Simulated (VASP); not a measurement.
# La5Ga2Br6 (a cell with a defect) in VASP: notebook

One crystal, La5Ga2Br6 (a cell with a defect), is run at these levels: PBE; tasks: single point.

Everything below comes from runs of VASP 6.6.1. Logs are shortened: lines on timing, memory, paths and dates and some standing lists are left out, and cuts for length are marked.

## Step 1: Starting point

The cell holds a defect, 13 atoms: a = 6.029 Å, b = 6.029 Å, c = 12.058 Å, α = 90.00°, β = 90.00°, γ = 90.00°.

## Step 2: Single point, PBE

Contents of INCAR:

```
SYSTEM = La5Ga2Br6
  PREC = Accurate
  ENCUT = 520
  EDIFF = 1E-7
  ISMEAR = 1
  SIGMA = 0.15
  LREAL = .False.
  LASPH = .True.
  NELM = 80
  ALGO = Normal
  ISIF = 2
  LWAVE = .False.
  LCHARG = .True.
  GGA = PE
  LELF = .True.
  LVHAR = .True.
  NBANDS = 74
```

Contents of KPOINTS:

```
regular mesh
0
Gamma
  2 2 1
  0 0 0
```

Contents of POSCAR:

```
La5Ga2Br6
1.0
    6.0289410000      0.0000000000      0.0000000000
    0.0000000000      6.0289410000      0.0000000000
    0.0000000000      0.0000000000     12.0578820000
La Br Ga
5 6 2
Direct
    0.4992861930      0.4994288383      0.0052892374
   -0.0005078836      0.4994197157      0.2503748171
    0.4994822474     -0.0005966222      0.2503754805
    0.4993842202      0.4994225354      0.4954704317
    0.4993807370     -0.0005858409      0.7503738219
    0.5018635943     -0.0005919779      0.0002338719
   -0.0005458670      0.4986653543     -0.0040709471
   -0.0004684073     -0.0005994419      0.2499931580
    0.5007189488     -0.0005936366      0.5004977657
   -0.0005282851      0.4988449879      0.5047851687
   -0.0003078484     -0.0010922316      0.7502053014
    0.4994295018      0.4994152373      0.2503929795
    0.4993405973      0.4994462543      0.7503950528
```

Potentials or basis: VASP PAW PBE potentials, release 64 (La, Br, Ga_d).

On the command line:

```console
$ cat potpaw_PBE.64/La/POTCAR potpaw_PBE.64/Br/POTCAR potpaw_PBE.64/Ga_d/POTCAR > POTCAR
$ mpirun -np 1 vasp_std > vasp.out
```

OUTCAR:

```text
SYSTEM = La5Ga2Br6
   PREC = Accurate
   ENCUT = 520
   EDIFF = 1E-7
   ISMEAR = 1
   LREAL = .False.
   LASPH = .True.
   NELM = 80
   ISIF = 2
   GGA = PE

 ion  position               nearest neighbor table
   1  0.499  0.499  0.005-  12 2.96   6 3.02   6 3.02   7 3.02   7 3.02  13 3.07
   2  0.999  0.499  0.250-  12 3.01   8 3.01   8 3.01  12 3.01  10 3.07   7 3.07
   3  0.499  0.999  0.250-   8 3.01  12 3.01  12 3.01   8 3.01   9 3.02   6 3.02
   4  0.499  0.499  0.495-  12 2.96   9 3.01   9 3.02  10 3.02  10 3.02  13 3.07
   5  0.499  0.999  0.750-  11 3.01   6 3.01   9 3.01  13 3.01  13 3.01  11 3.02
   6  0.502  0.999  0.000-   5 3.01   1 3.02   1 3.02   3 3.02
   7  0.999  0.499  0.996-   1 3.02   1 3.02   2 3.07
   8  1.000  0.999  0.250-   3 3.01   2 3.01   2 3.01   3 3.01
   9  0.501  0.999  0.500-   5 3.01   4 3.01   4 3.02   3 3.02
  10  0.999  0.499  0.505-   4 3.02   4 3.02   2 3.07
  11  1.000  0.999  0.750-   5 3.01   5 3.02
  12  0.499  0.499  0.250-   4 2.96   1 2.96   2 3.01   3 3.01   3 3.01   2 3.01
  13  0.499  0.499  0.750-   5 3.01   5 3.01   1 3.07   4 3.07

  LATTYP: Found a simple tetragonal cell.
 ALAT       =     6.0289410000
 C/A-ratio  =     2.0000000000

  Lattice vectors:

 A1 = (   6.0289410000,   0.0000000000,   0.0000000000)
 A2 = (   0.0000000000,   6.0289410000,   0.0000000000)
 A3 = (   0.0000000000,   0.0000000000,  12.0578820000)

Analysis of symmetry for initial positions (statically):
=====================================================================
 Subroutine PRICEL returns:
 Original cell was already a primitive cell.

 Routine SETGRP: Setting up the symmetry group for a
 simple tetragonal supercell.

 Subroutine GETGRP returns: Found  1 space group operations
 (whereof  1 operations were pure point group operations)
 out of a pool of 16 trial point group operations.

The static configuration has the point symmetry C_1 .

Analysis of symmetry for dynamics (positions and initial velocities):
=====================================================================
 Subroutine PRICEL returns:
 Original cell was already a primitive cell.

 Routine SETGRP: Setting up the symmetry group for a
 simple tetragonal supercell.

 Subroutine GETGRP returns: Found  1 space group operations
 (whereof  1 operations were pure point group operations)
 out of a pool of 16 trial point group operations.

The dynamic configuration has the point symmetry C_1 .

[... 112 lines left out ...]
   EMIN   =  10.00;   EMAX   =-10.00  energy-range for DOS
   EFERMI =   0.00;   METHOD = LEGACY
   ISMEAR =     1;   SIGMA  =   0.15  broadening in eV -4-tet -1-fermi 0-gaus
   EFERMI_NEDOS =   21; number of points for ismear=-14 and -15
   IALGO  =     38    algorithm
   IMIX   =      4    mixing-type and parameters
     AMIX     =   0.40;   BMIX     =  1.00
     AMIX_MAG =   1.60;   BMIX_MAG =  1.00
  volume/ion in A,a.u.               =      33.71       227.51
  Fermi-wavevector in a.u.,A,eV,Ry     =   1.071829  2.025463 15.630610  1.148817
  Thomas-Fermi vector in A             =   2.207581
   LORBIT       =      0    0 simple, 1 ext, 2 COOP (PROOUT), +10 PAW based schemes
   GGA     = PE    functional components
   LHFCALC =     F    Hartree Fock is set to
   AEXX    =    0.0000 exact exchange contribution
   IVDW    =     0    specifies the selected vdW correction
   LEPSILON=     F    determine dielectric tensor
   LRPA    =     F    only Hartree local field effects (RPA)
 non-spin polarized calculation
 Methfessel and Paxton  Order N= 1 SIGMA  =   0.15
  energy-cutoff  :      520.00
  volume of cell :      438.28
 maximum number of plane-waves:     11822
 NGX is ok and might be reduce to    48
   NGX = 23   NGY = 23   NGZ = 45

 number of electron     122.9999989 magnetization

 Free energy of the ion-electron system (eV)
  ---------------------------------------------------
  ext. energy  EPLUGINS =         0.00000000
  ---------------------------------------------------
  free energy    TOTEN  =       -57.98328024 eV

  energy without entropy =      -57.99191519  energy(sigma->0) =      -57.98615856

 E-fermi :   5.0241     XC(G=0):  -8.5900

 val. band max:        4.9242216960   @ k =   0.0000   0.5000   0.0000
 cond. band min:       5.0932557747   @ k =   0.5000   0.0000   0.0000
 fundamental gap:      0.1690340787
 Fermi energy:         5.0240748127

 k-point     1 :       0.0000    0.0000    0.0000
  band No.  band energies     occupation
      1     -28.4636      2.00000
      2     -28.3238      2.00000
      3     -28.3190      2.00000
      4     -28.2612      2.00000
      5     -28.2136      2.00000
      6     -13.0343      2.00000
[... 293 lines left out ...]
     72       6.2452     -0.00000
     73       6.2660     -0.00000
 [bands above 73 left out]

------------------------ aborting loop because EDIFF is reached ----------------------------------------

  FORCE on cell =-STRESS in cart. coord.  units (eV):
  Direction    XX          YY          ZZ          XY          YZ          ZX
  --------------------------------------------------------------------------------------
  -------------------------------------------------------------------------------------
  Total        1.7631379      4.9801676      3.7881411      0.0001558     -0.0003033     -0.0020123
  in kB        6.4453094     18.2054512     13.8478910      0.0005695     -0.0011089     -0.0073563
  external PRESSURE =      12.8328839 kB  Pullay stress =       0.0000000 kB

 VOLUME and BASIS-vectors are now :
 -----------------------------------------------------------------------------
  energy-cutoff  :      520.00
  volume of cell :      438.28
      direct lattice vectors                 reciprocal lattice vectors
     6.028941000  0.000000000  0.000000000     0.165866609  0.000000000  0.000000000
     0.000000000  6.028941000  0.000000000     0.000000000  0.165866609  0.000000000
     0.000000000  0.000000000 12.057882000     0.000000000  0.000000000  0.082933305

 POSITION                                       TOTAL-FORCE (eV/Angst)
 -----------------------------------------------------------------------------------
      3.01017      3.01103      0.06378         0.001336     -0.000119      0.027778
      6.02588      3.01097      3.01899        -0.002494     -0.001103     -0.000295
      3.01135      6.02534      3.01900         0.000399     -0.000224     -0.000681
      3.01076      3.01099      5.97432         0.000929      0.000034     -0.028196
      3.01074      6.02541      9.04792         0.000654     -0.000775      0.001196
      3.02571      6.02537      0.00282        -0.001413     -0.000172     -0.000428
      6.02565      3.00642     12.00880         0.000115      0.000996      0.000043
      6.02612      6.02533      3.01439         0.000324     -0.000256      0.000601
      3.01880      6.02536      6.03494        -0.000352     -0.000103      0.000494
      6.02576      3.00751      6.08664         0.000070      0.000622     -0.000006
      6.02709      6.02236      9.04589        -0.001449      0.000858      0.000448
      3.01103      3.01095      3.01921         0.000981      0.000746     -0.000166
      3.01050      3.01113      9.04818         0.000899     -0.000504     -0.000789
 -----------------------------------------------------------------------------------
    total drift:                               -0.000755     -0.001283      0.001694

  FREE ENERGIE OF THE ION-ELECTRON SYSTEM (eV)
  ---------------------------------------------------
  free  energy   TOTEN  =       -57.9832802438 eV

  energy  without entropy=      -57.9919151884  energy(sigma->0) =      -57.98615856
```

OSZICAR:

```text
N       E                     dE             d eps       ncg     rms          rms(c)
DAV:   1     0.154398651769E+04    0.15440E+04   -0.46395E+04   608   0.220E+03
DAV:   2     0.524387340699E+03   -0.10196E+04   -0.96736E+03   688   0.466E+02
DAV:   3     0.614162188561E+02   -0.46297E+03   -0.45489E+03   904   0.275E+02
[... 14 lines left out ...]
DAV:  18    -0.579832793388E+02   -0.11692E-05   -0.80808E-06   688   0.104E-02    0.908E-04
DAV:  19    -0.579832798506E+02   -0.51185E-06   -0.26775E-06   608   0.642E-03    0.541E-04
DAV:  20    -0.579832801146E+02   -0.26391E-06   -0.94566E-07   608   0.453E-03    0.262E-04
DAV:  21    -0.579832802180E+02   -0.10349E-06   -0.33542E-07   560   0.317E-03    0.134E-04
DAV:  22    -0.579832802438E+02   -0.25786E-07   -0.12177E-07   536   0.242E-03
   1 F= -.57983280E+02 E0= -.57986159E+02  d E =0.863494E-02
```

Wall time 4.1 min (1 thread of Intel Xeon 6975P-C (Granite Rapids), shared host); peak memory 0.54 GiB.

What came out:

* Free energy: -57.9833 eV
* Pressure: 1.3 GPa
* Largest force: 0.028 eV/Å
* Band gap on the k mesh: none (metal or under the smearing width)

Forces in eV/Å, atoms in the order of the input:
```
La   0.001  0.000  0.028
La  -0.002 -0.001  0.000
La   0.000  0.000 -0.001
La   0.001  0.000 -0.028
La   0.001 -0.001  0.001
Br  -0.001  0.000  0.000
Br   0.000  0.001  0.000
Br   0.000  0.000  0.001
Br   0.000  0.000  0.000
Br   0.000  0.001  0.000
Br  -0.001  0.001  0.000
Ga   0.001  0.001  0.000
Ga   0.001 -0.001 -0.001
```

Levels at points of the mesh, in eV from the Fermi level:
```tsv
k point	band 59	band 60	band 61	band 62	band 63	band 64
(0.00, 0.00, 0.00)	-0.81	-0.43	-0.40	-0.38	0.48	0.54
(0.50, 0.00, 0.00)	-0.87	-0.67	0.07	0.18	0.21	0.83
(0.00, 0.50, 0.00)	-1.35	-0.97	-0.41	-0.39	-0.10	0.54
(0.50, 0.50, 0.00)	-1.71	-1.43	-0.64	0.19	0.86	1.03
```

Caveat: the k mesh is coarse (spacing up to 0.52 Å⁻¹), so the values aren't converged; an odd number of electrons without spin polarisation forces a metal; a magnetic or distorted state may lie lower.

## Step 3: Single point, PBE

Contents of INCAR:

```
SYSTEM = La5Ga2Br6
PREC = Accurate
ENCUT = 520
EDIFF = 1E-7
ISMEAR = 1
SIGMA = 0.15
LREAL = .False.
LASPH = .True.
NELM = 100
ALGO = Normal
ISIF = 2
LWAVE = .False.
LCHARG = .False.
GGA = PE
NBANDS = 74
```

KPOINTS is that of step 2.

Contents of POSCAR:

```
La5Ga2Br6
1.0
    6.0289410000      0.0000000000      0.0000000000
    0.0000000000      6.0289410000      0.0000000000
    0.0000000000      0.0000000000     12.0578820000
La Br Ga
5 6 2
Direct
    0.4735684094      0.5120755038      0.0063699413
   -0.0366673019      0.5053403243      0.2541920712
    0.4712119425      0.0081198340      0.2548733683
    0.4449743330      0.5081894150      0.5056673303
    0.5793032309      0.0102921890      0.7537793122
    0.5112947697      0.0112712996      0.0031702914
   -0.0216673210      0.4881062860      0.0010649466
   -0.0282185545      0.0048486127      0.2370981073
    0.4743226049      0.0057525857      0.5065993348
   -0.0483982179      0.4387505202      0.5050923537
    0.0716979980     -0.0230796752      0.7563033043
    0.4701850624      0.5104070516      0.2565207555
    0.5525207495      0.5109564018      0.7549429494
```

Potentials or basis: VASP PAW PBE potentials, release 64 (La, Br, Ga_d).

On the command line:

```console
$ cat potpaw_PBE.64/La/POTCAR potpaw_PBE.64/Br/POTCAR potpaw_PBE.64/Ga_d/POTCAR > POTCAR
$ mpirun -np 1 vasp_std > vasp.out
```

Wall time 3.9 min (1 thread of Intel Xeon 6975P-C (Granite Rapids), shared host); peak memory 0.54 GiB.

It converged, with:

| Property | Result |
| --- | --- |
| Free energy | -57.8664 eV |
| Pressure | 1.0 GPa |
| Largest force | 0.176 eV/Å |
| Band gap on the k mesh | none (metal or under the smearing width) |

Forces in eV/Å, atoms in the order of the input:
```
La  -0.017 -0.026  0.027
La   0.027 -0.008  0.003
La  -0.011 -0.017 -0.015
La   0.138 -0.033 -0.104
La  -0.067 -0.021  0.013
Br  -0.015 -0.009  0.004
Br  -0.010  0.014  0.006
Br  -0.015 -0.004  0.049
Br   0.054 -0.005 -0.012
Br   0.062  0.103  0.032
Br  -0.049  0.048 -0.005
Ga  -0.016 -0.014 -0.007
Ga  -0.082 -0.028  0.007
```

Stress tensor (GPa, compression positive):
```
0.81 0.07 0.21
0.07 1.48 0.02
0.21 0.02 0.76
```

Levels at points of the mesh, in eV from the Fermi level:
| k point | band 58 | band 59 | band 60 | band 61 | band 62 | band 63 | band 64 | band 65 |
| --- | --- | --- | --- | --- | --- | --- | --- | --- |
| (0.00, 0.00, 0.00) | -0.90 | -0.80 | -0.50 | -0.47 | -0.35 | 0.40 | 0.42 | 0.46 |
| (0.50, 0.00, 0.00) | -1.45 | -0.94 | -0.70 | -0.01 | 0.07 | 0.15 | 0.64 | 0.76 |
| (0.00, 0.50, 0.00) | -1.62 | -1.36 | -0.93 | -0.65 | -0.40 | 0.03 | 0.48 | 0.73 |
| (0.50, 0.50, 0.00) | -1.81 | -1.71 | -1.40 | -0.72 | 0.18 | 0.79 | 0.90 | 0.97 |

Caveat: the k mesh is coarse (spacing up to 0.52 Å⁻¹), so the values aren't converged; an odd number of electrons without spin polarisation forces a metal; a magnetic or distorted state may lie lower.

(Continued in part 2 of 2.)
